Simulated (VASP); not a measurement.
# Mg2Ge (Fm-3m) in VASP: a series of runs

Mg2Ge is run at these levels: LDA; tasks: single point.

All numbers are computed with VASP 6.6.1; they aren't measurements. Logs are shortened: lines on timing, memory, paths and dates and some standing lists are left out, and cuts for length are marked.

**1. The cell of the first run**

The structure is cubic, space group Fm-3m (No. 225). The conventional cell has a = 6.202 Å, b = 6.202 Å, c = 6.202 Å, α = 90.00°, β = 90.00°, γ = 90.00°. Within 3.5 Å of Mg (site symmetry -43m) lie 4 Ge at 2.69 Å and 6 Mg at 3.10 Å. Within 3.5 Å of Ge (site symmetry m-3m) lie 8 Mg at 2.69 Å.

**2. Single point, LDA (volume scaled by 0.96)**

Contents of INCAR:

```
  PREC = Accurate
  ENCUT = 600
  EDIFF = 1E-6
  ISMEAR = 0
  SIGMA = 0.01
  LREAL = F
  LASPH = T
  NELM = 120
  ALGO = Normal
  ISIF = 2
  LWAVE = F
  LCHARG = T
  GGA = CA
  LELF = T
  LVHAR = T
  NBANDS = 16
  GGA_COMPAT = F
```

Contents of KPOINTS:

```
regular mesh
0
Gamma
  12 12 12
```

Contents of POSCAR:

```
Mg2Ge
1.0
    0.0000000000      3.1008129435      3.1008129435
    3.1008129435      0.0000000000      3.1008129435
    3.1008129435      3.1008129435      0.0000000000
Mg Ge
2 1
Direct
    0.2500000000      0.2500000000      0.2500000000
    0.7500000000      0.7500000000      0.7500000000
    0.0000000000      0.0000000000      0.0000000000
```

Potentials or basis: VASP PAW LDA potentials, release 64 (Mg, Ge_d).

Run with:

```
$ cat potpaw_LDA.64/Mg/POTCAR potpaw_LDA.64/Ge_d/POTCAR > POTCAR
$ mpirun -np 1 vasp_std > vasp.out
```

OUTCAR:

```text
PREC = Accurate
   ENCUT = 600
   EDIFF = 1E-6
   ISMEAR = 0
   LREAL = F
   LASPH = T
   NELM = 120
   ISIF = 2
   GGA = CA

 ion  position               nearest neighbor table
   1  0.250  0.250  0.250-   3 2.69   3 2.69   3 2.69   3 2.69   2 3.10   2 3.10   2 3.10   2 3.10
                             2 3.10   2 3.10
   2  0.750  0.750  0.750-   3 2.69   3 2.69   3 2.69   3 2.69   1 3.10   1 3.10   1 3.10   1 3.10
                             1 3.10   1 3.10
   3  0.000  0.000  0.000-   2 2.69   2 2.69   2 2.69   1 2.69   2 2.69   1 2.69   1 2.69   1 2.69

  LATTYP: Found a face centered cubic cell.
 ALAT       =     6.2016258870

  Lattice vectors:

 A1 = (   0.0000000000,   3.1008129435,   3.1008129435)
 A2 = (   3.1008129435,   0.0000000000,   3.1008129435)
 A3 = (   3.1008129435,   3.1008129435,   0.0000000000)

Analysis of symmetry for initial positions (statically):
=====================================================================
 Subroutine PRICEL returns:
 Original cell was already a primitive cell.

 Routine SETGRP: Setting up the symmetry group for a
 face centered cubic supercell.

 Subroutine GETGRP returns: Found 48 space group operations
 (whereof 48 operations were pure point group operations)
 out of a pool of 48 trial point group operations.

The static configuration has the point symmetry O_h .

Analysis of symmetry for dynamics (positions and initial velocities):
=====================================================================
 Subroutine PRICEL returns:
 Original cell was already a primitive cell.

 Routine SETGRP: Setting up the symmetry group for a
 face centered cubic supercell.

 Subroutine GETGRP returns: Found 48 space group operations
 (whereof 48 operations were pure point group operations)
 out of a pool of 48 trial point group operations.

The dynamic configuration has the point symmetry O_h .

 Subroutine INISYM returns: Found 48 space group operations
 (whereof 48 operations are pure point group operations),
 and found     1 'primitive' translations

----------------------------------------------------------------------------------------

                                     Primitive cell

  volume of cell :      59.6289

  direct lattice vectors                    reciprocal lattice vectors
     0.000000000  3.100812943  3.100812943    -0.161248037  0.161248037  0.161248037
     3.100812943  0.000000000  3.100812943     0.161248037 -0.161248037  0.161248037
     3.100812943  3.100812943  0.000000000     0.161248037  0.161248037 -0.161248037

  length of vectors
     4.385211719  4.385211719  4.385211719     0.279289793  0.279289793  0.279289793

  position of ions in fractional coordinates (direct lattice)
     0.250000000  0.250000000  0.250000000
     0.750000000  0.750000000  0.750000000
     0.000000000  0.000000000  0.000000000

  ion indices of the primitive-cell ions
   primitive index   ion index
                 1           1
                 2           2
                 3           3

----------------------------------------------------------------------------------------

 KPOINTS: regular mesh

Automatic generation of k-mesh.
 Grid dimensions read from file:
 generate k-points for:   12   12   12

 Generating k-lattice:

  Cartesian coordinates                     Fractional coordinates (reciprocal lattice)
    -0.013437336  0.013437336  0.013437336     0.083333333  0.000000000  0.000000000
     0.013437336 -0.013437336  0.013437336     0.000000000  0.083333333  0.000000000
     0.013437336  0.013437336 -0.013437336     0.000000000  0.000000000  0.083333333

  Length of vectors
     0.023274149  0.023274149  0.023274149

  Shift w.r.t. Gamma in fractional coordinates (k-lattice)
     0.000000000  0.000000000  0.000000000

 Subroutine IBZKPT returns following result:
 ===========================================

 Found     72 irreducible k-points:

 Following reciprocal coordinates:
            Coordinates               Weight
  0.000000  0.000000  0.000000      1.000000
  0.083333  0.000000  0.000000      8.000000
  0.166667  0.000000  0.000000      8.000000
  0.250000  0.000000  0.000000      8.000000
  0.333333  0.000000  0.000000      8.000000
  0.416667  0.000000  0.000000      8.000000
[... 16 lines left out ...]
  0.500000  0.166667  0.000000     24.000000
 -0.416667  0.166667  0.000000     24.000000
 [... further k-points ...]
   k-points           NKPTS =     72   k-points in BZ     NKDIM =     72   number of bands    NBANDS=     16
   number of dos      NEDOS =    301   number of ions     NIONS =      3
   total plane-waves  NPLWV =  46656
   dimension x,y,z NGX =    36 NGY =   36 NGZ =   36
   dimension x,y,z NGXF=    72 NGYF=   72 NGZF=   72
   ions per type =               2   1
   NGX,Y,Z   is equivalent  to a cutoff of  13.65, 13.65, 13.65 a.u.
   NGXF,Y,Z  is equivalent  to a cutoff of  27.30, 27.30, 27.30 a.u.
 SYSTEM =  unknown system
   PREC   = accura    normal or accurate (medium, high low for compatibility)
   ISTART =      0    job   : 0-new  1-cont  2-samecut
   ICHARG =      2    charge: 1-file 2-atom 10-const
   ISPIN  =      1    spin polarized calculation?
   LNONCOLLINEAR =      F non collinear calculations
   LSORBIT =      F    spin-orbit coupling
   LASPH  =      T    aspherical Exc in radial PAW
   ENCUT  =  600.0 eV  44.10 Ry    6.64 a.u.   8.76  8.76  8.76*2*pi/ulx,y,z
   NELM   =    120;   NELMIN=  2; NELMDL= -5     # of ELM steps
   EDIFF  = 0.1E-05   stopping-criterion for ELM
   LREAL  =      F    real-space projection
   EDIFFG = 0.1E-04   stopping-criterion for IOM
   NSW    =      0    number of steps for IOM
   IBRION =     -1    ionic relax: 0-MD 1-quasi-New 2-CG
   NFREE  =      0    steps in history (QN), initial steepest desc. (CG)
   ISIF   =      2    stress and relaxation
   ISYM   =      2    0-nonsym 1-usesym 2-fastsym
   POTIM  = 0.5000    time-step for ionic-motion
   TEBEG  =    0.0;   TEEND  =   0.0 temperature during run
   PSTRESS=    0.0 pullay stress
   NELECT =      18.0000    total number of electrons
   NUPDOWN=      -1.0000    fix difference up-down
   EMIN   =  10.00;   EMAX   =-10.00  energy-range for DOS
   EFERMI =   0.00;   METHOD = LEGACY
   ISMEAR =     0;   SIGMA  =   0.01  broadening in eV -4-tet -1-fermi 0-gaus
   EFERMI_NEDOS =   21; number of points for ismear=-14 and -15
   IALGO  =     38    algorithm
   IMIX   =      4    mixing-type and parameters
     AMIX     =   0.40;   BMIX     =  1.00
     AMIX_MAG =   1.60;   BMIX_MAG =  1.00
  volume/ion in A,a.u.               =      19.88       134.13
  Fermi-wavevector in a.u.,A,eV,Ry     =   1.098197  2.075291 16.409113  1.206036
  Thomas-Fermi vector in A             =   2.234570
   LORBIT       =      0    0 simple, 1 ext, 2 COOP (PROOUT), +10 PAW based schemes
   GGA     = CA    functional components
   LHFCALC =     F    Hartree Fock is set to
   AEXX    =    0.0000 exact exchange contribution
   IVDW    =     0    specifies the selected vdW correction
   LEPSILON=     F    determine dielectric tensor
   LRPA    =     F    only Hartree local field effects (RPA)
 non-spin polarized calculation
 Gauss-broadening in eV      SIGMA  =   0.01
  energy-cutoff  :      600.00
  volume of cell :       59.63
 maximum number of plane-waves:      2012
   NGX = 17   NGY = 17   NGZ = 17

 number of electron      17.9999998 magnetization

 Free energy of the ion-electron system (eV)
  ---------------------------------------------------
  ext. energy  EPLUGINS =         0.00000000
  ---------------------------------------------------
  free energy    TOTEN  =        -9.88150209 eV

  energy without entropy =       -9.88150209  energy(sigma->0) =       -9.88150209

 E-fermi :   3.8987     XC(G=0):  -9.6558

 val. band max:        3.8683636966   @ k =   0.0000   0.0000   0.0000
 cond. band min:       3.9290151103   @ k =   0.5000   0.5000   0.0000
 fundamental gap:      0.0606514138
 Fermi energy:         3.8986893642

 k-point     1 :       0.0000    0.0000    0.0000
  band No.  band energies     occupation
      1     -19.9147      2.00000
      2     -19.9147      2.00000
      3     -19.9147      2.00000
      4     -19.8918      2.00000
      5     -19.8918      2.00000
      6      -6.2859      2.00000
[... 8 lines left out ...]
     15      10.1802      0.00000
     16      10.6502      0.00000

 k-point     2 :       0.0833    0.0000    0.0000
  band No.  band energies     occupation
      1     -19.9147      2.00000
      2     -19.9146      2.00000
      3     -19.9146      2.00000
      4     -19.8918      2.00000
      5     -19.8918      2.00000
      6      -6.2226      2.00000
[... 8 lines left out ...]
     15       9.6558      0.00000
     16      10.8922      0.00000

 k-point     3 :       0.1667    0.0000    0.0000
  band No.  band energies     occupation
      1     -19.9146      2.00000
      2     -19.9143      2.00000
      3     -19.9143      2.00000
      4     -19.8917      2.00000
      5     -19.8917      2.00000
      6      -6.0373      2.00000
[... 8 lines left out ...]
     15       9.1643      0.00000
     16      10.4882      0.00000

 k-point     4 :       0.2500    0.0000    0.0000
  band No.  band energies     occupation
      1     -19.9146      2.00000
      2     -19.9139      2.00000
      3     -19.9139      2.00000
      4     -19.8917      2.00000
      5     -19.8917      2.00000
      6      -5.7467      2.00000
[... 8 lines left out ...]
     15       9.3491      0.00000
     16      10.1595      0.00000

 k-point     5 :       0.3333    0.0000    0.0000
  band No.  band energies     occupation
      1     -19.9145      2.00000
      2     -19.9136      2.00000
      3     -19.9136      2.00000
      4     -19.8916      2.00000
      5     -19.8916      2.00000
      6      -5.3907      2.00000
[... 8 lines left out ...]
     15      10.1683      0.00000
     16      10.8656      0.00000

 k-point     6 :       0.4167    0.0000    0.0000
  band No.  band energies     occupation
      1     -19.9145      2.00000
      2     -19.9133      2.00000
      3     -19.9133      2.00000
      4     -19.8915      2.00000
      5     -19.8915      2.00000
      6      -5.0590      2.00000
[... 8 lines left out ...]
     15      11.2973      0.00000
     16      12.0950      0.00000
[... 267 lines left out ...]
 k-point    21 :       0.3333    0.1667    0.0000
  band No.  band energies     occupation
      1     -19.9151      2.00000
      2     -19.9133      2.00000
      3     -19.9131      2.00000
      4     -19.8921      2.00000
      5     -19.8911      2.00000
      6      -5.4309      2.00000
[... 8 lines left out ...]
     15      11.1564      0.00000
     16      11.5426      0.00000

 k-point    22 :       0.4167    0.1667    0.0000
  band No.  band energies     occupation
      1     -19.9148      2.00000
      2     -19.9132      2.00000
      3     -19.9129      2.00000
      4     -19.8920      2.00000
      5     -19.8911      2.00000
      6      -5.0884      2.00000
[... 8 lines left out ...]
     15      12.1175      0.00000
     16      12.4712      0.00000

 k-point    23 :       0.5000    0.1667    0.0000
  band No.  band energies     occupation
      1     -19.9145      2.00000
      2     -19.9132      2.00000
      3     -19.9128      2.00000
      4     -19.8919      2.00000
      5     -19.8912      2.00000
      6      -4.8200      2.00000
[... 8 lines left out ...]
     15      12.2335      0.00000
     16      12.8794      0.00000

 k-point    24 :      -0.4167    0.1667    0.0000
  band No.  band energies     occupation
      1     -19.9142      2.00000
      2     -19.9133      2.00000
      3     -19.9129      2.00000
      4     -19.8917      2.00000
      5     -19.8914      2.00000
      6      -4.7770      2.00000
[... 8 lines left out ...]
     15      10.9490      0.00000
     16      11.9083      0.00000

 [... further k-points ...]

------------------------ aborting loop because EDIFF is reached ----------------------------------------

  FORCE on cell =-STRESS in cart. coord.  units (eV):
  Direction    XX          YY          ZZ          XY          YZ          ZX
  --------------------------------------------------------------------------------------
  -------------------------------------------------------------------------------------
  Total        0.7863511      0.7863511      0.7863511     -0.0000000     -0.0000000     -0.0000000
  in kB       21.1285844     21.1285844     21.1285844     -0.0000000     -0.0000000     -0.0000000
  external PRESSURE =      21.1285844 kB  Pullay stress =       0.0000000 kB

 VOLUME and BASIS-vectors are now :
 -----------------------------------------------------------------------------
  energy-cutoff  :      600.00
  volume of cell :       59.63
      direct lattice vectors                 reciprocal lattice vectors
     0.000000000  3.100812943  3.100812943    -0.161248037  0.161248037  0.161248037
     3.100812943  0.000000000  3.100812943     0.161248037 -0.161248037  0.161248037
     3.100812943  3.100812943  0.000000000     0.161248037  0.161248037 -0.161248037

 POSITION                                       TOTAL-FORCE (eV/Angst)
 -----------------------------------------------------------------------------------
      1.55041      1.55041      1.55041         0.000000      0.000000     -0.000000
      4.65122      4.65122      4.65122        -0.000000     -0.000000      0.000000
      0.00000      0.00000      0.00000        -0.000000      0.000000     -0.000000
 -----------------------------------------------------------------------------------
    total drift:                               -0.000000      0.000000     -0.000000

  FREE ENERGIE OF THE ION-ELECTRON SYSTEM (eV)
  ---------------------------------------------------
  free  energy   TOTEN  =        -9.8815020888 eV

  energy  without entropy=       -9.8815020868  energy(sigma->0) =       -9.88150209
```

Run time: 93 s. Hardware: 1 thread of AMD EPYC 7R43 (Zen 3), shared host; peak memory 0.2 GiB.

Results:

| Quantity | Value |
| --- | --- |
| Free energy | -9.8815 eV |
| Pressure | 2.1 GPa |
| Band gap on the k mesh | 0.06 eV, indirect (least direct gap 1.42 eV) |

Levels at points of the mesh, in eV from the valence-band top:
```tsv
k point	band 7	band 8	band 9	band 10	band 11	band 12
(0.00, 0.00, 0.00)	0.00	0.00	0.00	1.42	2.99	2.99
(0.50, 0.00, 0.00)	-5.13	-0.76	-0.76	1.29	2.86	2.86
(0.50, 0.50, 0.00)	-4.76	-2.12	-2.12	0.06	0.68	8.33
```

 A k mesh can miss the band edges.

**3. Single point, LDA (volume scaled by 0.98)**

Contents of INCAR:

```
PREC = Accurate
ENCUT = 600
EDIFF = 1E-6
ISMEAR = 0
SIGMA = 0.01
LREAL = False
LASPH = True
NELM = 120
ALGO = Normal
ISIF = 2
LWAVE = False
LCHARG = True
LELF = True
LVHAR = True
NBANDS = 16
GGA_COMPAT = False
```

Contents of KPOINTS:

```
Automatic mesh
0
Gamma
  12 12 12
```

Contents of POSCAR:

```
Mg2Ge
1.0
    0.0000000000      3.1221985361      3.1221985361
    3.1221985361      0.0000000000      3.1221985361
    3.1221985361      3.1221985361      0.0000000000
Mg Ge
2 1
Direct
    0.2500000000      0.2500000000      0.2500000000
    0.7500000000      0.7500000000      0.7500000000
    0.0000000000      0.0000000000      0.0000000000
```

Potentials or basis: VASP PAW LDA potentials, release 64 (Mg, Ge_d).

Run with:

```
$ cat potpaw_LDA.64/Mg/POTCAR potpaw_LDA.64/Ge_d/POTCAR > POTCAR
$ mpirun -np 1 vasp_std > vasp.out
```

Run time: 1.8 min. Hardware: 1 thread of AMD EPYC 7R43 (Zen 3), shared host; peak memory 0.2 GiB.

It converged, with:

```yaml
Free_energy: -9.8928 eV
Pressure: 0.8 GPa
Band_gap_on_the_k_mesh: 0.08 eV, indirect (least direct gap 1.30 eV)
```

Levels at points of the mesh, in eV from the valence-band top:
```csv
k point,band 6,band 7,band 8,band 9,band 10,band 11,band 12,band 13
"(0.00, 0.00, 0.00)",-10.06,0.00,0.00,0.00,1.30,2.95,2.95,2.95
"(0.50, 0.00, 0.00)",-8.72,-5.06,-0.76,-0.76,1.20,2.83,2.83,4.96
"(0.50, 0.50, 0.00)",-8.23,-4.71,-2.10,-2.10,0.08,0.63,8.21,8.21
```

 A k mesh can miss the band edges.
